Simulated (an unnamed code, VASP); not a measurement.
# ZnS (F-43m) in two plane-wave programs, part 2 of 2

One calculation is typed for both programs; each brings its own data sets. How far apart do they land? The cell is taken from a series of runs on this material, whose earlier steps may have relaxed, scaled, displaced or heated it; both programs get it as it stands.

VASP 6.6.1 and the unnamed code.

So far: The structure; the unnamed code: single point, r2SCAN.

**3. VASP: single point, r2SCAN**

Level of this step: r2SCAN; plane waves and PAW (S, Zn) (VASP).

The same cell, functional and mesh now go to VASP, with its own data sets.

Lines of VASP's logs that name or quote its potential files are left out.

Contents of INCAR:

```
SYSTEM = ZnS
PREC = Accurate
ENCUT = 440
EDIFF = 1E-06
NELM = 120
ISMEAR = 0
SIGMA = 0.01
LREAL = .FALSE.
ALGO = Normal
METAGGA = R2SCAN
LASPH = .TRUE.
NBANDS = 15
LORBIT = 11
LWAVE = .FALSE.
LCHARG = .FALSE.
ISIF = 2
ISYM = 2
GGA_COMPAT = .FALSE.
EFERMI = MIDGAP
LMIXTAU = .TRUE.
```

Contents of POSCAR:

```
ZnS
1.0
    0.0000000000      2.6951612600      2.6951612600
    2.6951612600      0.0000000000      2.6951612600
    2.6951612600      2.6951612600      0.0000000000
S Zn
1 1
Direct
    0.7501400000      0.7501400000      0.7501400000
    0.9998600000      0.9998600000      0.9998600000
```

Contents of KPOINTS:

```
Points of the shifted mesh
216
Reciprocal
 0.0833333333  0.0833333333  0.0833333333 1
 0.0833333333  0.0833333333  0.2500000000 1
 0.0833333333  0.0833333333  0.4166666667 1
 0.0833333333  0.0833333333  0.5833333333 1
 0.0833333333  0.0833333333  0.7500000000 1
 0.0833333333  0.0833333333  0.9166666667 1
 0.0833333333  0.2500000000  0.0833333333 1
 0.0833333333  0.2500000000  0.2500000000 1
 0.0833333333  0.2500000000  0.4166666667 1
 0.0833333333  0.2500000000  0.5833333333 1
 0.0833333333  0.2500000000  0.7500000000 1
 0.0833333333  0.2500000000  0.9166666667 1
 0.0833333333  0.4166666667  0.0833333333 1
 0.0833333333  0.4166666667  0.2500000000 1
 0.0833333333  0.4166666667  0.4166666667 1
 0.0833333333  0.4166666667  0.5833333333 1
 0.0833333333  0.4166666667  0.7500000000 1
 0.0833333333  0.4166666667  0.9166666667 1
 0.0833333333  0.5833333333  0.0833333333 1
 0.0833333333  0.5833333333  0.2500000000 1
 0.0833333333  0.5833333333  0.4166666667 1
 0.0833333333  0.5833333333  0.5833333333 1
 0.0833333333  0.5833333333  0.7500000000 1
 0.0833333333  0.5833333333  0.9166666667 1
 0.0833333333  0.7500000000  0.0833333333 1
 0.0833333333  0.7500000000  0.2500000000 1
 0.0833333333  0.7500000000  0.4166666667 1
 0.0833333333  0.7500000000  0.5833333333 1
 0.0833333333  0.7500000000  0.7500000000 1
 0.0833333333  0.7500000000  0.9166666667 1
 0.0833333333  0.9166666667  0.0833333333 1
 0.0833333333  0.9166666667  0.2500000000 1
 0.0833333333  0.9166666667  0.4166666667 1
 0.0833333333  0.9166666667  0.5833333333 1
 0.0833333333  0.9166666667  0.7500000000 1
 0.0833333333  0.9166666667  0.9166666667 1
 0.2500000000  0.0833333333  0.0833333333 1
 0.2500000000  0.0833333333  0.2500000000 1
 0.2500000000  0.0833333333  0.4166666667 1
 0.2500000000  0.0833333333  0.5833333333 1
 0.2500000000  0.0833333333  0.7500000000 1
 0.2500000000  0.0833333333  0.9166666667 1
 0.2500000000  0.2500000000  0.0833333333 1
 0.2500000000  0.2500000000  0.2500000000 1
 0.2500000000  0.2500000000  0.4166666667 1
 0.2500000000  0.2500000000  0.5833333333 1
 0.2500000000  0.2500000000  0.7500000000 1
 0.2500000000  0.2500000000  0.9166666667 1
 0.2500000000  0.4166666667  0.0833333333 1
 0.2500000000  0.4166666667  0.2500000000 1
 0.2500000000  0.4166666667  0.4166666667 1
 0.2500000000  0.4166666667  0.5833333333 1
 0.2500000000  0.4166666667  0.7500000000 1
 0.2500000000  0.4166666667  0.9166666667 1
 0.2500000000  0.5833333333  0.0833333333 1
 0.2500000000  0.5833333333  0.2500000000 1
 0.2500000000  0.5833333333  0.4166666667 1
 0.2500000000  0.5833333333  0.5833333333 1
 0.2500000000  0.5833333333  0.7500000000 1
 0.2500000000  0.5833333333  0.9166666667 1
 0.2500000000  0.7500000000  0.0833333333 1
 0.2500000000  0.7500000000  0.2500000000 1
 0.2500000000  0.7500000000  0.4166666667 1
 0.2500000000  0.7500000000  0.5833333333 1
 0.2500000000  0.7500000000  0.7500000000 1
 0.2500000000  0.7500000000  0.9166666667 1
 0.2500000000  0.9166666667  0.0833333333 1
 0.2500000000  0.9166666667  0.2500000000 1
 0.2500000000  0.9166666667  0.4166666667 1
 0.2500000000  0.9166666667  0.5833333333 1
 0.2500000000  0.9166666667  0.7500000000 1
 0.2500000000  0.9166666667  0.9166666667 1
 0.4166666667  0.0833333333  0.0833333333 1
 0.4166666667  0.0833333333  0.2500000000 1
 0.4166666667  0.0833333333  0.4166666667 1
 0.4166666667  0.0833333333  0.5833333333 1
 0.4166666667  0.0833333333  0.7500000000 1
 0.4166666667  0.0833333333  0.9166666667 1
 0.4166666667  0.2500000000  0.0833333333 1
 0.4166666667  0.2500000000  0.2500000000 1
 0.4166666667  0.2500000000  0.4166666667 1
 0.4166666667  0.2500000000  0.5833333333 1
 0.4166666667  0.2500000000  0.7500000000 1
 0.4166666667  0.2500000000  0.9166666667 1
 0.4166666667  0.4166666667  0.0833333333 1
 0.4166666667  0.4166666667  0.2500000000 1
 0.4166666667  0.4166666667  0.4166666667 1
 0.4166666667  0.4166666667  0.5833333333 1
 0.4166666667  0.4166666667  0.7500000000 1
 0.4166666667  0.4166666667  0.9166666667 1
 0.4166666667  0.5833333333  0.0833333333 1
 0.4166666667  0.5833333333  0.2500000000 1
 0.4166666667  0.5833333333  0.4166666667 1
 0.4166666667  0.5833333333  0.5833333333 1
 0.4166666667  0.5833333333  0.7500000000 1
 0.4166666667  0.5833333333  0.9166666667 1
 0.4166666667  0.7500000000  0.0833333333 1
 0.4166666667  0.7500000000  0.2500000000 1
 0.4166666667  0.7500000000  0.4166666667 1
 0.4166666667  0.7500000000  0.5833333333 1
 0.4166666667  0.7500000000  0.7500000000 1
 0.4166666667  0.7500000000  0.9166666667 1
 0.4166666667  0.9166666667  0.0833333333 1
 0.4166666667  0.9166666667  0.2500000000 1
 0.4166666667  0.9166666667  0.4166666667 1
 0.4166666667  0.9166666667  0.5833333333 1
 0.4166666667  0.9166666667  0.7500000000 1
 0.4166666667  0.9166666667  0.9166666667 1
 0.5833333333  0.0833333333  0.0833333333 1
 0.5833333333  0.0833333333  0.2500000000 1
 0.5833333333  0.0833333333  0.4166666667 1
 0.5833333333  0.0833333333  0.5833333333 1
 0.5833333333  0.0833333333  0.7500000000 1
 0.5833333333  0.0833333333  0.9166666667 1
 0.5833333333  0.2500000000  0.0833333333 1
 0.5833333333  0.2500000000  0.2500000000 1
 0.5833333333  0.2500000000  0.4166666667 1
 0.5833333333  0.2500000000  0.5833333333 1
 0.5833333333  0.2500000000  0.7500000000 1
 0.5833333333  0.2500000000  0.9166666667 1
 0.5833333333  0.4166666667  0.0833333333 1
 0.5833333333  0.4166666667  0.2500000000 1
 0.5833333333  0.4166666667  0.4166666667 1
 0.5833333333  0.4166666667  0.5833333333 1
 0.5833333333  0.4166666667  0.7500000000 1
 0.5833333333  0.4166666667  0.9166666667 1
 0.5833333333  0.5833333333  0.0833333333 1
 0.5833333333  0.5833333333  0.2500000000 1
 0.5833333333  0.5833333333  0.4166666667 1
 0.5833333333  0.5833333333  0.5833333333 1
 0.5833333333  0.5833333333  0.7500000000 1
 0.5833333333  0.5833333333  0.9166666667 1
 0.5833333333  0.7500000000  0.0833333333 1
 0.5833333333  0.7500000000  0.2500000000 1
 0.5833333333  0.7500000000  0.4166666667 1
 0.5833333333  0.7500000000  0.5833333333 1
 0.5833333333  0.7500000000  0.7500000000 1
 0.5833333333  0.7500000000  0.9166666667 1
 0.5833333333  0.9166666667  0.0833333333 1
 0.5833333333  0.9166666667  0.2500000000 1
 0.5833333333  0.9166666667  0.4166666667 1
 0.5833333333  0.9166666667  0.5833333333 1
 0.5833333333  0.9166666667  0.7500000000 1
 0.5833333333  0.9166666667  0.9166666667 1
 0.7500000000  0.0833333333  0.0833333333 1
 0.7500000000  0.0833333333  0.2500000000 1
 0.7500000000  0.0833333333  0.4166666667 1
 0.7500000000  0.0833333333  0.5833333333 1
 0.7500000000  0.0833333333  0.7500000000 1
 0.7500000000  0.0833333333  0.9166666667 1
 0.7500000000  0.2500000000  0.0833333333 1
 0.7500000000  0.2500000000  0.2500000000 1
 0.7500000000  0.2500000000  0.4166666667 1
 0.7500000000  0.2500000000  0.5833333333 1
 0.7500000000  0.2500000000  0.7500000000 1
 0.7500000000  0.2500000000  0.9166666667 1
 0.7500000000  0.4166666667  0.0833333333 1
 0.7500000000  0.4166666667  0.2500000000 1
 0.7500000000  0.4166666667  0.4166666667 1
 0.7500000000  0.4166666667  0.5833333333 1
 0.7500000000  0.4166666667  0.7500000000 1
 0.7500000000  0.4166666667  0.9166666667 1
 0.7500000000  0.5833333333  0.0833333333 1
 0.7500000000  0.5833333333  0.2500000000 1
 0.7500000000  0.5833333333  0.4166666667 1
 0.7500000000  0.5833333333  0.5833333333 1
 0.7500000000  0.5833333333  0.7500000000 1
 0.7500000000  0.5833333333  0.9166666667 1
 0.7500000000  0.7500000000  0.0833333333 1
 0.7500000000  0.7500000000  0.2500000000 1
 0.7500000000  0.7500000000  0.4166666667 1
 0.7500000000  0.7500000000  0.5833333333 1
 0.7500000000  0.7500000000  0.7500000000 1
 0.7500000000  0.7500000000  0.9166666667 1
 0.7500000000  0.9166666667  0.0833333333 1
 0.7500000000  0.9166666667  0.2500000000 1
 0.7500000000  0.9166666667  0.4166666667 1
 0.7500000000  0.9166666667  0.5833333333 1
 0.7500000000  0.9166666667  0.7500000000 1
 0.7500000000  0.9166666667  0.9166666667 1
 0.9166666667  0.0833333333  0.0833333333 1
 0.9166666667  0.0833333333  0.2500000000 1
 0.9166666667  0.0833333333  0.4166666667 1
 0.9166666667  0.0833333333  0.5833333333 1
 0.9166666667  0.0833333333  0.7500000000 1
 0.9166666667  0.0833333333  0.9166666667 1
 0.9166666667  0.2500000000  0.0833333333 1
 0.9166666667  0.2500000000  0.2500000000 1
 0.9166666667  0.2500000000  0.4166666667 1
 0.9166666667  0.2500000000  0.5833333333 1
 0.9166666667  0.2500000000  0.7500000000 1
 0.9166666667  0.2500000000  0.9166666667 1
 0.9166666667  0.4166666667  0.0833333333 1
 0.9166666667  0.4166666667  0.2500000000 1
 0.9166666667  0.4166666667  0.4166666667 1
 0.9166666667  0.4166666667  0.5833333333 1
 0.9166666667  0.4166666667  0.7500000000 1
 0.9166666667  0.4166666667  0.9166666667 1
 0.9166666667  0.5833333333  0.0833333333 1
 0.9166666667  0.5833333333  0.2500000000 1
 0.9166666667  0.5833333333  0.4166666667 1
 0.9166666667  0.5833333333  0.5833333333 1
 0.9166666667  0.5833333333  0.7500000000 1
 0.9166666667  0.5833333333  0.9166666667 1
 0.9166666667  0.7500000000  0.0833333333 1
 0.9166666667  0.7500000000  0.2500000000 1
 0.9166666667  0.7500000000  0.4166666667 1
 0.9166666667  0.7500000000  0.5833333333 1
 0.9166666667  0.7500000000  0.7500000000 1
 0.9166666667  0.7500000000  0.9166666667 1
 0.9166666667  0.9166666667  0.0833333333 1
 0.9166666667  0.9166666667  0.2500000000 1
 0.9166666667  0.9166666667  0.4166666667 1
 0.9166666667  0.9166666667  0.5833333333 1
 0.9166666667  0.9166666667  0.7500000000 1
 0.9166666667  0.9166666667  0.9166666667 1
```

Potentials, in the order of the species: S and Zn (PBE family, release 64).

Launch:

```bash
> mpirun -np 1 vasp_std
```

Numbers of over 12 decimals in the logs are rounded to 6 here.

The log of the run:

```text
[banner, memory and clock lines left out]
running    1 mpi-ranks, on    1 nodes
 distrk:  each k-point on    1 cores,    1 groups
 distr:  one band on    1 cores,    1 groups

 POSCAR found type information on POSCAR S Zn
 POSCAR found :  2 types and       2 ions
|                                                                             |
|               ----> ADVICE to this user running VASP <----                  |
|                                                                             |
|     You enforced a specific xc type in the INCAR file but a different       |
|     [... a line on the potential file left out ...]
|     I HOPE YOU KNOW WHAT YOU ARE DOING!                                     |
|                                                                             |

 LDA part: xc-table for (None), standard interpolation
 POSCAR, INCAR and KPOINTS ok, starting setup
 FFT: planning ... GRIDC
 FFT: planning ... GRID_SOFT
 FFT: planning ... GRID
 WAVECAR not read
 entering main loop
       N       E                     dE             d eps       ncg     rms          rms(c)
DAV:   1     0.704404909552E+02    0.70440E+02   -0.84233E+03  6488   0.131E+03
DAV:   2    -0.164617643702E+02   -0.86902E+02   -0.82096E+02  7257   0.254E+02
DAV:   3    -0.218803735691E+02   -0.54186E+01   -0.53972E+01  8160   0.657E+01
DAV:   4    -0.219348937043E+02   -0.54520E-01   -0.54509E-01  7901   0.681E+00
DAV:   5    -0.219355353037E+02   -0.64160E-03   -0.64159E-03  8300   0.706E-01    0.720E+00
DAV:   6    -0.188452659754E+02    0.30903E+01   -0.17730E+00  7362   0.422E+01    0.663E+00
DAV:   7    -0.187846208164E+02    0.60645E-01   -0.57508E-01  6900   0.142E+01    0.347E+00
DAV:   8    -0.188415899059E+02   -0.56969E-01   -0.12537E-01  6480   0.442E+00    0.153E+00
DAV:   9    -0.188270097361E+02    0.14580E-01   -0.12235E-01  6480   0.343E+00    0.386E-01
DAV:  10    -0.188555090352E+02   -0.28499E-01   -0.45811E-02  6494   0.203E+00    0.155E-01
DAV:  11    -0.188631919612E+02   -0.76829E-02   -0.33896E-03  7488   0.678E-01    0.585E-02
DAV:  12    -0.188520441603E+02    0.11148E-01   -0.37854E-03  6480   0.721E-01    0.981E-02
DAV:  13    -0.188633477177E+02   -0.11304E-01   -0.25266E-03  6480   0.527E-01    0.181E-02
DAV:  14    -0.188634758230E+02   -0.12811E-03   -0.59081E-05  8608   0.771E-02    0.958E-03
DAV:  15    -0.188634741011E+02    0.17219E-05   -0.11639E-06  5809   0.118E-02    0.824E-03
DAV:  16    -0.188634805891E+02   -0.64880E-05   -0.23192E-06  5869   0.268E-02    0.450E-03
DAV:  17    -0.188634823572E+02   -0.17681E-05   -0.59991E-07  4892   0.958E-03    0.281E-03
DAV:  18    -0.188634825843E+02   -0.22704E-06   -0.18548E-07  3429   0.771E-03
   1 F= -.18863483E+02 E0= -.18863483E+02  d E =0.000000E+00
```

Parts of OUTCAR (step 3):

```text
ion  position               nearest neighbor table
   1  0.750  0.750  0.750-   2 2.33   2 2.33   2 2.33   2 2.33
   2  1.000  1.000  1.000-   1 2.33   1 2.33   1 2.33   1 2.33

  LATTYP: Found a face centered cubic cell.
 ALAT       =     5.3903225200

 Subroutine GETGRP returns: Found  6 space group operations
 (whereof  6 operations were pure point group operations)

The static configuration has the point symmetry C_3v.

   k-points           NKPTS =    216   k-points in BZ     NKDIM =    216   number of bands    NBANDS=     15

   dimension x,y,z NGX =    28 NGY =   28 NGZ =   28
   dimension x,y,z NGXF=    56 NGYF=   56 NGZF=   56

   ENCUT  =  440.0 eV  32.34 Ry    5.69 a.u.   6.52  6.52  6.52*2*pi/ulx,y,z

   NELECT =      18.0000    total number of electrons

 k-points in reciprocal lattice and weights: Points of the shifted mesh
   0.08333333  0.08333333  0.08333333       0.005
   0.08333333  0.08333333  0.25000000       0.005
   0.08333333  0.08333333  0.41666667       0.005
   0.08333333  0.08333333  0.58333333       0.005
   0.08333333  0.08333333  0.75000000       0.005
   0.08333333  0.08333333  0.91666667       0.005
   0.08333333  0.25000000  0.08333333       0.005
   0.08333333  0.25000000  0.25000000       0.005
   0.08333333  0.25000000  0.41666667       0.005
[...]
0.91666667  0.91666667  0.75000000       0.005
   0.91666667  0.91666667  0.91666667       0.005

 average (electrostatic) potential at core
       1 -91.5493       2 -41.7248

 E-fermi :   3.4423

 k-point     1 :       0.0833    0.0833    0.0833
  band No.  band energies     occupation
    ...
      5      -4.0723      2.00000
      6      -4.0723      2.00000
      7       1.3371      2.00000
      8       1.8325      2.00000
      9       1.8325      2.00000
     10       5.0520      0.00000
     11       8.7234      0.00000
     12       8.9261      0.00000
     13       8.9261      0.00000
     14      13.8659      0.00000
    ...

 k-point     2 :       0.0833    0.0833    0.2500
  band No.  band energies     occupation
    ...
      5      -4.0849      2.00000
      6      -4.0605      2.00000
      7      -0.2390      2.00000
      8       1.1340      2.00000
      9       1.6623      2.00000
     10       6.1252      0.00000
     11       8.6349      0.00000
     12       9.2775      0.00000
     13       9.6273      0.00000
     14      12.7135      0.00000
    ...

 k-point     3 :       0.0833    0.0833    0.4167
  band No.  band energies     occupation
    ...
      5      -4.0693      2.00000
      6      -4.0376      2.00000
      7      -2.3647      2.00000
      8       0.6846      2.00000
      9       1.1895      2.00000
     10       6.2039      0.00000
     11       9.2278      0.00000
     12       9.4928      0.00000
     13      10.5044      0.00000
     14      13.6947      0.00000
    ...

  Total       -0.0506312     -0.0506312     -0.0506312      0.0036720      0.0036720      0.0036720
  in kB       -2.0717830     -2.0717830     -2.0717830      0.1502563      0.1502563      0.1502563
  external PRESSURE =      -2.0717830 kB  Pullay stress =       0.0000000 kB

  energy-cutoff  :      440.00
  volume of cell :       39.15
      direct lattice vectors                 reciprocal lattice vectors
     0.000000000  2.695161260  2.695161260    -0.185517656  0.185517656  0.185517656
     2.695161260  0.000000000  2.695161260     0.185517656 -0.185517656  0.185517656
     2.695161260  2.695161260  0.000000000     0.185517656  0.185517656 -0.185517656

 POSITION                                       TOTAL-FORCE (eV/Angst)
 -----------------------------------------------------------------------------------
      4.04350      4.04350      4.04350        -0.007179     -0.007179     -0.007179
      5.38957      5.38957      5.38957         0.007179      0.007179      0.007179
 -----------------------------------------------------------------------------------
    total drift:                               -0.001426     -0.001426     -0.001426

  FREE ENERGIE OF THE ION-ELECTRON SYSTEM (eV)
  ---------------------------------------------------
  free  energy   TOTEN  =       -18.8634825843 eV

  energy  without entropy=      -18.8634825843  energy(sigma->0) =      -18.86348258

 total charge
# of ion       s       p       d       tot
------------------------------------------
    1        1.302   2.468   0.000   3.771
    2        0.503   0.481   9.818  10.801
--------------------------------------------------
tot          1.805   2.949   9.818  14.572

[... 3 further parts left out ...]
```

The run ends at a pressure of -0.21 GPa, with forces up to 0.012 eV/Å.

**4. Differences**

Known differences besides the potentials themselves: VASP keeps PBE cores, the unnamed code makes them for the functional; fixed occupations in the unnamed code, narrow Gaussian smearing in VASP; the cutoff is 500 eV in the unnamed code and 440 eV in VASP. Total energies have different zeros and are not compared.

Both answers:

```tsv
quantity	unnamed code	VASP	difference
gap on the k mesh (eV)	3.206	3.220	-0.013
```

A gap on the mesh is an upper bound, since the band edges may lie between its points.

**5. Results**

| Item | Value |
| --- | --- |
| difference in gap on the k mesh (single point, r2SCAN) | -0.013 eV |

In words: The difference in gap on the k mesh is -0.013 eV (single point, r2SCAN), within the 0.08 eV picked in this series as the mark of a large difference. How closely two codes agree says nothing of how well the functional describes the real material.

[Lines on the potential files, build, host, timing and source positions are cut from VASP's logs without a mark.]

[Logs are printed without paths, hosts, clocks, repeated set-up lines and the standing remarks that a program may print on its own settings, such as how far it seeks lower states.]

[Hosts, paths, dates, database ids (printed as entryN), source tags and the programs' standing remarks are cut or masked in the printed files.]

[VASP runs that did not converge can be left out without a line of their own.]
